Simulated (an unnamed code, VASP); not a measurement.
# Cross-check of CsI between VASP and the unnamed code

One calculation is typed for both programs; each brings its own data sets and cutoff. How far apart do they land?

Main program and level: unnamed code; plane waves, with VASP 6.6.1 beside it; band structure at LDA, band structure at PBE and dielectric response at LDA.

### Step 1. The starting structure

Symmetry: Pm-3m, No. 221, cubic system. Conventional cell: a = 4.567 Å, b = 4.567 Å, c = 4.567 Å, α = 90.00°, β = 90.00°, γ = 90.00°. Nearest to Cs lie 8 I at 3.95 Å. Nearest to I lie 8 Cs at 3.95 Å. Farther neighbours and most contacts between anions are not listed.

Coordinates:

```xyz
2
Lattice="4.5667 0.0000 0.0000 0.0000 4.5667 0.0000 0.0000 0.0000 4.5667" Properties=species:S:1:pos:R:3 pbc="T T T"
Cs    0.0000    0.0000    0.0000
I     2.2833    2.2833    2.2833
```

### Step 2. VASP: band structure, LDA

The same path points are solved in both programs, so levels can be compared one by one.

Lines of VASP's logs that name or quote its potential files are left out.

INCAR reads:

```
SYSTEM = CsI
PREC = Accurate
ENCUT = 350
EDIFF = 1E-06
NELM = 100
ISMEAR = 0
SIGMA = 0.03
LREAL = .FALSE.
ALGO = Normal
GGA = CA
NBANDS = 20
LORBIT = 11
LWAVE = .FALSE.
LCHARG = .FALSE.
KPAR = 4
```

POSCAR reads:

```
CsI
1.0
    4.5667000000      0.0000000000      0.0000000000
    0.0000000000      4.5667000000      0.0000000000
    0.0000000000      0.0000000000      4.5667000000
Cs I
1 1
Direct
    0.0000000000      0.0000000000      0.0000000000
    0.5000000000      0.5000000000      0.5000000000
```

KPOINTS reads:

```
Automatic mesh
0
Gamma
6 6 6
0 0 0
```

KPOINTS_OPT reads:

```
Line mode
10
Line-mode
Reciprocal
  0.00000000   0.00000000   0.00000000 GAMMA
  0.00000000   0.50000000   0.00000000 X

  0.00000000   0.50000000   0.00000000 X
  0.50000000   0.50000000   0.00000000 M

  0.50000000   0.50000000   0.00000000 M
  0.00000000   0.00000000   0.00000000 GAMMA

  0.00000000   0.00000000   0.00000000 GAMMA
  0.50000000   0.50000000   0.50000000 R

  0.50000000   0.50000000   0.50000000 R
  0.00000000   0.50000000   0.00000000 X

  0.50000000   0.50000000   0.00000000 M
  0.50000000   0.50000000   0.50000000 R
```

Potentials, in the order of the species: Cs_sv and I (LDA family, release 64).

The run is started by

```bash
$ mpirun -np 4 vasp_std
```

Numbers of over 12 decimals in the logs are rounded to 6 here.

The log of the run:

```text
[banner, memory and clock lines left out]
running    4 mpi-ranks, on    1 nodes
 distrk:  each k-point on    1 cores,    4 groups
 distr:  one band on    1 cores,    1 groups

 POSCAR found type information on POSCAR CsI
 POSCAR found :  2 types and       2 ions
 LDA part: xc-table for (Slater(with rela. corr.)+CA(PZ))
 , standard interpolation
 POSCAR, INCAR and KPOINTS ok, starting setup
 FFT: planning ... GRIDC
 FFT: planning ... GRID_SOFT
 FFT: planning ... GRID
 WAVECAR not read
 entering main loop
       N       E                     dE             d eps       ncg     rms          rms(c)
DAV:   1     0.654350056630E+02    0.65435E+02   -0.48346E+03   800   0.497E+02
DAV:   2    -0.101088613302E+01   -0.66446E+02   -0.61760E+02  1064   0.106E+02
DAV:   3    -0.622300115711E+01   -0.52121E+01   -0.51897E+01   992   0.303E+01
DAV:   4    -0.629173576424E+01   -0.68735E-01   -0.68727E-01  1112   0.409E+00
DAV:   5    -0.629185881716E+01   -0.12305E-03   -0.12305E-03   956   0.155E-01    0.157E+00
DAV:   6    -0.617324653490E+01    0.11861E+00   -0.49444E-02   916   0.110E+00    0.106E+00
DAV:   7    -0.614313267754E+01    0.30114E-01   -0.45721E-02   932   0.981E-01    0.481E-01
DAV:   8    -0.614248247038E+01    0.65021E-03   -0.84603E-03   896   0.347E-01    0.655E-02
DAV:   9    -0.614228082166E+01    0.20165E-03   -0.28606E-04   932   0.923E-02    0.411E-02
DAV:  10    -0.614230127999E+01   -0.20458E-04   -0.11490E-04   896   0.378E-02    0.312E-02
DAV:  11    -0.614229020044E+01    0.11080E-04   -0.44463E-05   876   0.251E-02    0.657E-03
DAV:  12    -0.614228867601E+01    0.15244E-05   -0.38097E-06   916   0.915E-03    0.405E-03
DAV:  13    -0.614228862386E+01    0.52150E-07   -0.35761E-07   504   0.225E-03
   1 F= -.61422886E+01 E0= -.61422886E+01  d E =-.135991E-11
 Start KPOINTS_OPT (optional k-point list driver)
k-point batch [1-20\60]
       N       E                     dE             ncg
DAV:   1    -0.504366176629E+03   -0.51254E+04      800
DAV:   2    -0.184077972246E+04   -0.13364E+04     1016
DAV:   3    -0.194429580648E+04   -0.10352E+03      992
DAV:   4    -0.194564190372E+04   -0.13461E+01     1008
DAV:   5    -0.194565190824E+04   -0.10005E-01      912
DAV:   6    -0.194565222258E+04   -0.31435E-03     1108
DAV:   7    -0.194565222489E+04   -0.23059E-05      812
DAV:   8    -0.194565222497E+04   -0.78021E-07      664
[...]
k-point batch [41-60\60]
       N       E                     dE             ncg
DAV:   1    -0.663393391917E+03   -0.84758E+04      800
DAV:   2    -0.191394532306E+04   -0.12506E+04     1096
DAV:   3    -0.200605945462E+04   -0.92114E+02     1016
DAV:   4    -0.200722429251E+04   -0.11648E+01     1136
DAV:   5    -0.200722796224E+04   -0.36697E-02      976
DAV:   6    -0.200722805649E+04   -0.94254E-04     1148
DAV:   7    -0.200722805757E+04   -0.10781E-05      860
DAV:   8    -0.200722805762E+04   -0.45120E-07      636
```

Parts of OUTCAR (step 2):

```text
ion  position               nearest neighbor table
   1  0.000  0.000  0.000-
   2  0.500  0.500  0.500-

  LATTYP: Found a simple cubic cell.
 ALAT       =     4.5667000000

 Subroutine GETGRP returns: Found 48 space group operations
 (whereof 48 operations were pure point group operations)

The static configuration has the point symmetry O_h .

 Found     20 irreducible k-points:

   k-points           NKPTS =     20   k-points in BZ     NKDIM =     20   number of bands    NBANDS=     20

   dimension x,y,z NGX =    28 NGY =   28 NGZ =   28
   dimension x,y,z NGXF=    56 NGYF=   56 NGZF=   56

   ENCUT  =  350.0 eV  25.72 Ry    5.07 a.u.   6.97  6.97  6.97*2*pi/ulx,y,z

   NELECT =      16.0000    total number of electrons

 k-points in reciprocal lattice and weights: Automatic mesh
   0.00000000  0.00000000  0.00000000       0.005
   0.16666667  0.00000000  0.00000000       0.028
   0.33333333  0.00000000  0.00000000       0.028
   0.50000000  0.00000000  0.00000000       0.014
   0.16666667  0.16666667  0.00000000       0.056
   0.33333333  0.16666667  0.00000000       0.111
   0.50000000  0.16666667  0.00000000       0.056
   0.33333333  0.33333333  0.00000000       0.056
   0.50000000  0.33333333  0.00000000       0.056
[...]
0.50000000  0.50000000  0.33333333       0.028
   0.50000000  0.50000000  0.50000000       0.005

 average (electrostatic) potential at core
       1 -48.1684       2 -93.8346

 E-fermi :   0.7859

 k-point     1 :       0.0000    0.0000    0.0000
  band No.  band energies     occupation
    ...
      4      -6.3760      2.00000
      5      -6.3760      2.00000
      6       0.5648      2.00000
      7       0.5648      2.00000
      8       0.5648      2.00000
      9       4.1926      0.00000
     10       4.6185      0.00000
     11       4.6185      0.00000
     12       8.3306      0.00000
     13       8.3306      0.00000
    ...

 k-point     2 :       0.1667    0.0000    0.0000
  band No.  band energies     occupation
    ...
      4      -6.3593      2.00000
      5      -6.3593      2.00000
      6       0.0631      2.00000
      7       0.5250      2.00000
      8       0.5250      2.00000
      9       4.7846      0.00000
     10       4.7948      0.00000
     11       5.2389      0.00000
     12       8.2364      0.00000
     13       8.2364      0.00000
    ...

 k-point     3 :       0.3333    0.0000    0.0000
  band No.  band energies     occupation
    ...
      4      -6.3255      2.00000
      5      -6.3255      2.00000
      6      -0.6729      2.00000
      7       0.4426      2.00000
      8       0.4426      2.00000
      9       5.2395      0.00000
     10       5.9963      0.00000
     11       6.5477      0.00000
     12       8.0482      0.00000
     13       8.2517      0.00000
    ...

  Total       -0.8128062     -0.8128062     -0.8128062     -0.0000000      0.0000000     -0.0000000
  in kB      -13.6738283    -13.6738283    -13.6738283     -0.0000000      0.0000000     -0.0000000
  external PRESSURE =     -13.6738283 kB  Pullay stress =       0.0000000 kB

  energy-cutoff  :      350.00
  volume of cell :       95.24
      direct lattice vectors                 reciprocal lattice vectors
     4.566700000  0.000000000  0.000000000     0.218976504  0.000000000  0.000000000
     0.000000000  4.566700000  0.000000000     0.000000000  0.218976504  0.000000000
     0.000000000  0.000000000  4.566700000     0.000000000  0.000000000  0.218976504

 POSITION                                       TOTAL-FORCE (eV/Angst)
 -----------------------------------------------------------------------------------
      0.00000      0.00000      0.00000         0.000000      0.000000      0.000000
      2.28335      2.28335      2.28335         0.000000      0.000000      0.000000
 -----------------------------------------------------------------------------------
    total drift:                               -0.000000      0.000000      0.000000

  FREE ENERGIE OF THE ION-ELECTRON SYSTEM (eV)
  ---------------------------------------------------
  free  energy   TOTEN  =        -6.1422886239 eV

  energy  without entropy=       -6.1422886239  energy(sigma->0) =       -6.14228862

 total charge
# of ion       s       p       d       tot
------------------------------------------
    1        1.839   4.678   0.031   6.548
    2        1.501   2.822   0.002   4.325
--------------------------------------------------
tot          3.340   7.499   0.033  10.873

[... 3 further parts left out ...]
```

The run ends at a pressure of -1.37 GPa.

### Step 3. The unnamed code: band structure, LDA

The unnamed code runs on its default PAW (the set named soft_2) files.

The same cell, functional (in two slightly different forms), mesh and smearing now go to the unnamed code, which takes its cutoff from its data sets.

input.yaml reads:

```yaml
crystal:
  lattice:
    - [4.5667, 0.0, 0.0]
    - [0.0, 4.5667, 0.0]
    - [0.0, 0.0, 4.5667]
  atoms:
    - { symbol: Cs, position: [0.0, 0.0, 0.0] }
    - { symbol: I, position: [0.5, 0.5, 0.5] }
hamiltonian:
  xc: lda
  pseudopotentials: { kind: paw }
kpoints:
  mp_grid: { grid: [6, 6, 6] }
  band_path:
    path:
      - [0.0, 0.0, 0.0]
      - [0.0, 0.11111, 0.0]
      - [0.0, 0.22222, 0.0]
      - [0.0, 0.33333, 0.0]
      - [0.0, 0.44444, 0.0]
      - [0.0, 0.5, 0.0]
      - [0.11111, 0.5, 0.0]
      - [0.22222, 0.5, 0.0]
      - [0.33333, 0.5, 0.0]
      - [0.44444, 0.5, 0.0]
      - [0.5, 0.5, 0.0]
      - [0.38889, 0.38889, 0.0]
      - [0.27778, 0.27778, 0.0]
      - [0.16667, 0.16667, 0.0]
      - [0.05556, 0.05556, 0.0]
      - [0.0, 0.0, 0.0]
      - [0.11111, 0.11111, 0.11111]
      - [0.22222, 0.22222, 0.22222]
      - [0.33333, 0.33333, 0.33333]
      - [0.44444, 0.44444, 0.44444]
      - [0.5, 0.5, 0.5]
      - [0.38889, 0.5, 0.38889]
      - [0.27778, 0.5, 0.27778]
      - [0.16667, 0.5, 0.16667]
      - [0.05556, 0.5, 0.05556]
      - [0.5, 0.5, 0.0]
      - [0.5, 0.5, 0.11111]
      - [0.5, 0.5, 0.22222]
      - [0.5, 0.5, 0.33333]
      - [0.5, 0.5, 0.5]
    npoints: 1
scf:
  occupations: { method: gaussian, width: 0.03 }
  n_extra_bands: 7
output:
  forces: true
  stress: true
  eigenvalues: true
  write_density: true
  write_potential: true
  elf: true
  volumetric_format: npy
```

The run is started by

```bash
$ dft run input.yaml --threads 2 --pin off --max-ram 4608MiB --backend cpu --events-out ev --progress --plain --runs-dir out
```

The log of the run:

```text
scf.n_extra_bands = 7 over 13 filled bands (N_el = 26.0): the run solves 20 bands
Engine: dft, aarch64-unknown-linux-gnu
Pseudopotentials: kind: paw
Pseudopotential: Cs, paw, valence charge 9, recommended cutoff 420 eV (normal), Cs.paw
Pseudopotential: I, paw, valence charge 17, recommended cutoff 420 eV (normal), I.paw
Functional definition: SPW92
  exchange = slater_x
  correlation = pw_c
Crystal: 2 atoms, lattice volume = 95.237 Å³
Basis set: ecut = 420 eV, 1863 PW (Γ)
Bands: 20, of which v1, the nominal top of the filled ones, is band 13 counted from 1 (12 counted from 0)
Symmetry: 48 space group operations
Space group: Pm-3m (ITA 221), of the structure as read, at distance tolerance 4.6e-5 Å
k-points: 20 of 216
Non-local potential: Cs, projectors of the file, l = 0: 3, l = 1: 2, l = 2: 2, l = 3: 2
Non-local potential: I, projectors of the file, l = 0: 2, l = 1: 2, l = 2: 2, l = 3: 2
PAW form: soft (Blöchl's): semilocal exchange-correlation on the pseudo side does not see the compensation charge
PAW frozen core: Cs, regenerated for the run's functional, and the local potential with it (the file was generated under x = pbe(κ = 0.804, μ = 0.219515), c = pbe(β = 0.066725))
PAW frozen core: I, regenerated for the run's functional, and the local potential with it (the file was generated under x = pbe(κ = 0.804, μ = 0.219515), c = pbe(β = 0.066725))
PAW one-centre angular grid: Cs, 194 points (default); XC on 64 Gauss nodes
PAW one-centre angular grid: I, 590 points (default); XC on 64 Gauss nodes
Initial density: superposition of atomic densities (neutral atoms: chi_scale 0, normalization atom), corrected by the library's trained network
Initial wavefunctions: pseudopotential atomic-orbital guess
Functional: x = slater, c = lda
SCF iter   1: F=—  HF=-12863.856326 eV  |F-HF|=—  |Δ(HF+E_count)|=         —  Δρ=3.59e-3  dr2=7.09e-3  ethr=1.77e-3  ⟨swp⟩=9.2  Hψ=2442  notcnv=0
preconditioner: auto → Resta (q_TF=auto, 2.197 Å⁻¹)  ε∞=2.5  [insulator: Δε(μ)=3.503 eV  Ē_g=11.683 eV  σ=0.030 eV  W_gap=1.00  n_scr=18 (ndim 8)  ℏωp=14.2 eV  f_vac=0.025  D(μ)=0.00/eV (n_scr^D=0)  ε∞_Penn≈2.5]
SCF iter   2: F=—  HF=-12863.855263 eV  |F-HF|=—  |Δ(HF+E_count)|=   1.06e-3  Δρ=1.93e-3  dr2=2.10e-3  ethr=2.73e-5  ⟨swp⟩=2.9  Hψ=788  notcnv=0  defer=28
SCF iter   3: F=—  HF=-12863.855236 eV  |F-HF|=—  |Δ(HF+E_count)|=   2.69e-5  Δρ=1.81e-4  dr2=4.27e-5  ethr=8.06e-6  ⟨swp⟩=1.2  Hψ=395  notcnv=0  defer=28
SCF iter   4: F=—  HF=-12863.855259 eV  |F-HF|=—  |Δ(HF+E_count)|=   2.28e-5  Δρ=4.99e-5  dr2=2.99e-6  ethr=1.64e-7  ⟨swp⟩=2.0  Hψ=461  notcnv=0  defer=28
iter 5 did not close the SCF: its close was put off for the readings that it lacked (scf_convergence_deferred on its scf_iter line)
SCF iter   5: F=-12863.855259 eV  HF=-12863.855259 eV  |F-HF|=5.54e-8  |Δ(HF+E_count)|=   4.56e-8  Δρ=9.13e-6  dr2=8.43e-8  ethr=1.15e-8  ⟨swp⟩=2.8  Hψ=640  notcnv=0  defer=28
SCF iter   6: F=-12863.855259 eV  HF=-12863.855259 eV  |F-HF|=1.86e-9  |Δ(HF+E_count)|=   7.13e-8  Δρ=1.51e-6  dr2=2.10e-9  ethr=3.24e-10  ⟨swp⟩=11.5  Hψ=2746  notcnv=0
SCF 1 converged in 6 iterations: F = -12863.855259 eV  dr2 = 2.10e-9
  greatest PAW one-centre occupation: 1.000 electrons in one spin orbital (limit 2), on the I atom at site 1 (counted from 0), in its partial waves of l = 2
NSCF: frozen V_eff on 30 k-points
SCF converged after 6 iterations
Free energy (F): -12863.855259 eV
Harris-Foulkes:  -12863.855259 eV  (|F-HF|=1.86e-9)
Internal energy: -12863.855259 eV  (E = F + TS)
E sigma→0 (E₀):  -12863.855259 eV
Fermi energy:    5.463420 eV
--- Per-component energies (eV) ---
  E_band       = -441.602477
  E_kinetic    = 332.402197
  E_local      = -2455.771505  (includes V_loc(G=0)·N_el)
  E_nonlocal   = -52.723396
  E_hartree    = 1217.125291
  E_xc         = -300.509304
  E_vxc        = -255.830728  (∫ρ·V_xc dr)
  E_paw        = -9563.440282  (= ΣΔE_a)
  E_vpaw       = -443.930147  (= ΣTr[D̂ρ^β])
  E_aug_tail   = 0.000077  (compensation charges beyond the density's cutoff)
  E_ewald      = -2041.990108
  E_core_change = 1.051771  (= ΣΔE_core)
  E_smearing   = -0.000000  (= −TS)
  E_closure    = -0.000000  (closes the sum)
  Σ components = -12863.855259   (vs F -12863.855259, Δ=0.00e0)
--- Forces (eV/Å), atoms counted from 1 ---
  atom   1  Cs    -0.00000000     0.00000000    -0.00000000
  atom   2  I      0.00000000     0.00000000    -0.00000000
  max |Σ_I F_I| component: 1.45e-29 eV/Å
--- Stress (GPa, compression-positive) ---
       -1.407225       0.000000       0.000000
        0.000000      -1.407225       0.000000
        0.000000       0.000000      -1.407225
  P = ⅓ Tr σ = -1.4072 GPa (-14.072 kbar)
--- Band table (eV; the first three rows and the last of 20) ---
  k-point 0: bands = [... 9 lower, -3.3240, 3.6107, 3.6107, 3.6107, 7.2283, 7.6886, 7.6886, 11.4179, ... 3 higher]
  k-point 1: bands = [... 9 lower, -3.3074, 3.1115, 3.5724, 3.5724, 7.8343, 7.8529, 8.2997, 11.3056, ... 3 higher]
  k-point 2: bands = [... 9 lower, -3.2736, 2.3788, 3.4930, 3.4930, 8.3054, 9.0393, 9.6001, 11.0169, ... 3 higher]
  k-point 19: bands = [... 9 lower, -3.5906, 2.3588, 2.3588, 2.3588, 10.6713, 10.6713, 10.6713, 11.4481, ... 3 higher]
```

Wall time 3.6 s (2 threads of Arm Neoverse N1, shared host); peak memory 0.35 GiB; 6.5 s of CPU time.

In the SCF lines HF is the Harris–Foulkes energy and dr2 the Hartree energy of the density residual, in eV; the loop may stop once dr2 is under the threshold and the program's other checks hold. Hψ counts applications of the Hamiltonian.

### Step 4. Side by side

Known differences besides the potentials themselves: the two LDA forms differ slightly; the data sets hold 26 valence electrons in the unnamed code (default PAW (the set named soft_2) files) and 16 in VASP; the cutoff is 420 eV in the unnamed code and 350 eV in VASP; VASP's log shows a relativistic correction to its local exchange, the unnamed code's none. Total energies have different zeros and are not compared.

Both answers:

```tsv
quantity	unnamed code	VASP	difference
pressure (GPa)	-1.41	-1.37	-0.04
gap over the path points (eV)	3.530	3.537	-0.007
```

Levels at points of the path, from each program's valence-band top (eV; 4 filled, then empty):

```tsv
k (reciprocal lattice)	unnamed code	VASP
0.000 0.000 0.000	-7.02 -0.09 -0.09 -0.09 3.53 3.99 3.99	-7.03 -0.09 -0.09 -0.09 3.54 3.96 3.96
0.000 0.111 0.000	-7.01 -0.34 -0.10 -0.10 3.83 4.06 4.27	-7.02 -0.34 -0.11 -0.11 3.83 4.04 4.25
0.000 0.222 0.000	-7.00 -0.85 -0.15 -0.15 4.28 4.50 5.02	-7.00 -0.86 -0.16 -0.16 4.25 4.50 5.01
0.000 0.333 0.000	-6.97 -1.32 -0.20 -0.20 4.61 5.34 5.90	-6.98 -1.33 -0.21 -0.21 4.58 5.34 5.89
0.000 0.444 0.000	-6.96 -1.58 -0.24 -0.24 4.94 6.09 6.46	-6.97 -1.59 -0.25 -0.25 4.91 6.09 6.45
0.000 0.500 0.000	-6.96 -1.62 -0.25 -0.25 5.00 6.24 6.51	-6.96 -1.63 -0.26 -0.26 4.97 6.24 6.50
0.111 0.500 0.000	-6.95 -1.53 -0.34 -0.22 5.05 5.99 6.35	-6.96 -1.54 -0.35 -0.23 5.02 5.98 6.35
0.222 0.500 0.000	-6.94 -1.32 -0.54 -0.15 4.85 5.46 6.53	-6.95 -1.32 -0.55 -0.16 4.83 5.45 6.54
0.333 0.500 0.000	-6.92 -1.06 -0.74 -0.07 4.38 5.01 6.29	-6.93 -1.07 -0.75 -0.07 4.36 5.00 6.27
0.444 0.500 0.000	-6.91 -0.89 -0.86 -0.01 4.05 4.77 6.03	-6.92 -0.90 -0.86 -0.01 4.03 4.75 5.99
```

Among the levels compared at these points, filled levels agree within 13 meV and empty ones within 33 meV. The unnamed code's pressure holds a Pulay correction of 0.01 GPa; VASP's holds none.

### Step 5. The unnamed code: band structure, PBE

Levels along a path test the potential and the projectors away from the mesh points.

The cell is taken from a series of VASP runs on this material, whose earlier steps may have relaxed, scaled or displaced it; both programs get it as it stands.

input.yaml, as its differences from that of step 3:

```diff
@@ -9,3 +9,3 @@
 hamiltonian:
-  xc: lda
+  xc: pbe
   pseudopotentials: { kind: paw }
@@ -53,5 +53 @@
   eigenvalues: true
-  write_density: true
-  write_potential: true
-  elf: true
-  volumetric_format: npy
```

The log of the run:

```text
[...]
Crystal: 2 atoms, lattice volume = 95.237 Å³
Basis set: ecut = 420 eV, 1863 PW (Γ), exchange–correlation on 64×64×64 points (8 copies of the dense FFT grid, shifted against one another)
Bands: 20, of which v1, the nominal top of the filled ones, is band 13 counted from 1 (12 counted from 0)
Symmetry: 48 space group operations
[...]
k-points: 20 of 216
[...]
k-point 0: bands = [... 9 lower, -3.0905, 3.8963, 3.8963, 3.8963, 7.8713, 8.1778, 8.1778, 11.7670, ... 3 higher]
  k-point 1: bands = [... 9 lower, -3.0748, 3.4280, 3.8598, 3.8598, 8.3422, 8.4412, 8.7888, 11.6737, ... 3 higher]
  k-point 2: bands = [... 9 lower, -3.0429, 2.7216, 3.7844, 3.7844, 8.7966, 9.6135, 10.0849, 11.4576, ... 3 higher]
  k-point 19: bands = [... 9 lower, -3.3419, 2.6826, 2.6826, 2.6826, 11.1701, 11.1701, 11.1701, 11.8555, ... 3 higher]
[key lines of the parts left out:]
SCF converged after 6 iterations
Free energy (F): -13186.739125 eV
Fermi energy:    5.926626 eV
P = ⅓ Tr σ = 0.7536 GPa (7.536 kbar)
```

Elapsed: 3.5 s, on 2 threads; peak memory 0.35 GiB.

[end of part 1 of 2]

[Lines on the potential files, build, host, timing and source positions are cut from VASP's logs without a mark.]

[Logs are printed without paths, hosts, clocks, repeated set-up lines and the standing remarks that a program may print on its own settings, such as how far it seeks lower states.]

[Hosts, paths, dates, database ids (printed as entryN), source tags and the programs' standing remarks are cut or masked in the printed files.]
